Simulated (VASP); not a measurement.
Wanted: the native input for a VASP 6.6.1 run.

* Task: band structure
* Functional: PBE
* Potentials or basis: VASP PAW PBE potentials, release 64 (Ce, Zn, Ni)
* Cutoff: 520 eV
* k mesh: 5 × 5 × 5
* Occupations: fermi-dirac, width 0.05 eV
* Spin: collinear spin, ferromagnetic start
* Starting moments: [1.0, 0.0, 0.0, 1.0] μB
* Further INCAR settings: ALGO = Normal; EDIFF = 1e-06

Crystal: CeZn2Ni.

```
Ce Zn Ni
1.0
     3.86439    0.00000    0.00000
     0.00000    3.86439    0.00000
     0.00000    0.00000    4.91927
Ce Zn Ni
1 2 1
Direct
  0.00000 0.00000 0.00000
  0.00000 0.50000 0.50000
  0.50000 0.00000 0.50000
  0.50000 0.50000 0.00000
```

The cell comes from a database or a generator and needn't be the stable form of this composition.

The input as run:

POSCAR

```
CeZn2Ni
1.0
    3.8643900000      0.0000000000      0.0000000000
    0.0000000000      3.8643900000      0.0000000000
    0.0000000000      0.0000000000      4.9192680000
Ce Zn Ni
1 2 1
Direct
    0.0000000000      0.0000000000      0.0000000000
    0.0000000000      0.5000000000      0.5000000000
    0.5000000000      0.0000000000      0.5000000000
    0.5000000000      0.5000000000      0.0000000000
```

INCAR.step1

```
  PREC = Accurate
  ENCUT = 520
  EDIFF = 1E-6
  ISMEAR = -1
  SIGMA = 0.05
  LREAL = F
  LASPH = T
  NELM = 100
  ALGO = Normal
  ISIF = 2
  LWAVE = F
  LCHARG = T
  ISPIN = 2
  MAGMOM = 1 0 0 1
  LORBIT = 11
  LMAXMIX = 6
  GGA = PE
```

KPOINTS.step1

```
Automatic mesh
0
Gamma
  5 5 5
```

INCAR.step2

```
  PREC = Accurate
  ENCUT = 520
  EDIFF = 1E-6
  ISMEAR = 0
  SIGMA = 0.05
  LREAL = F
  LASPH = T
  NELM = 100
  ALGO = Normal
  ISIF = 2
  LWAVE = F
  LCHARG = F
  ISPIN = 2
  MAGMOM = 1 0 0 1
  LORBIT = 11
  LMAXMIX = 6
  GGA = PE
  ICHARG = 11
```

KPOINTS.step2

```
path GXMGZRAZ,XR,MA
15
line-mode
reciprocal
 0.0000000000  0.0000000000  0.0000000000  G
 0.0000000000  0.5000000000  0.0000000000  X

 0.0000000000  0.5000000000  0.0000000000  X
 0.5000000000  0.5000000000  0.0000000000  M

 0.5000000000  0.5000000000  0.0000000000  M
 0.0000000000  0.0000000000  0.0000000000  G

 0.0000000000  0.0000000000  0.0000000000  G
 0.0000000000  0.0000000000  0.5000000000  Z

 0.0000000000  0.0000000000  0.5000000000  Z
 0.0000000000  0.5000000000  0.5000000000  R

 0.0000000000  0.5000000000  0.5000000000  R
 0.5000000000  0.5000000000  0.5000000000  A

 0.5000000000  0.5000000000  0.5000000000  A
 0.0000000000  0.0000000000  0.5000000000  Z

 0.0000000000  0.5000000000  0.0000000000  X
 0.0000000000  0.5000000000  0.5000000000  R

 0.5000000000  0.5000000000  0.0000000000  M
 0.5000000000  0.5000000000  0.5000000000  A
```

Potentials or basis: VASP PAW PBE potentials, release 64 (Ce, Zn, Ni).

Run with:

```sh
$ cat potpaw_PBE.64/Ce/POTCAR potpaw_PBE.64/Zn/POTCAR potpaw_PBE.64/Ni/POTCAR > POTCAR
$ cp INCAR.step1 INCAR
$ cp KPOINTS.step1 KPOINTS
$ mpirun -np 1 vasp_std > vasp.out
$ cp INCAR.step2 INCAR
$ cp KPOINTS.step2 KPOINTS
$ mpirun -np 1 vasp_std > vasp.out
```

It gave:

* Band gap along the path: none (metal or under the smearing width)
* Net moment: 0.29 μB per cell

Caveat: the log is that of the step along the path at fixed density, whose energy, stress, charges and moments have no meaning; the magnetic or orbital state may not be the lowest; spin-orbit coupling is left out, which moves the levels of the heavy elements; without U or exact exchange the f levels are misplaced, which can close gaps and shift moments and volumes.

It took 12 min on 1 thread of Intel(R) Xeon(R) Platinum 8488C (Sapphire Rapids), with other jobs on the host, peak memory 0.58 GiB.
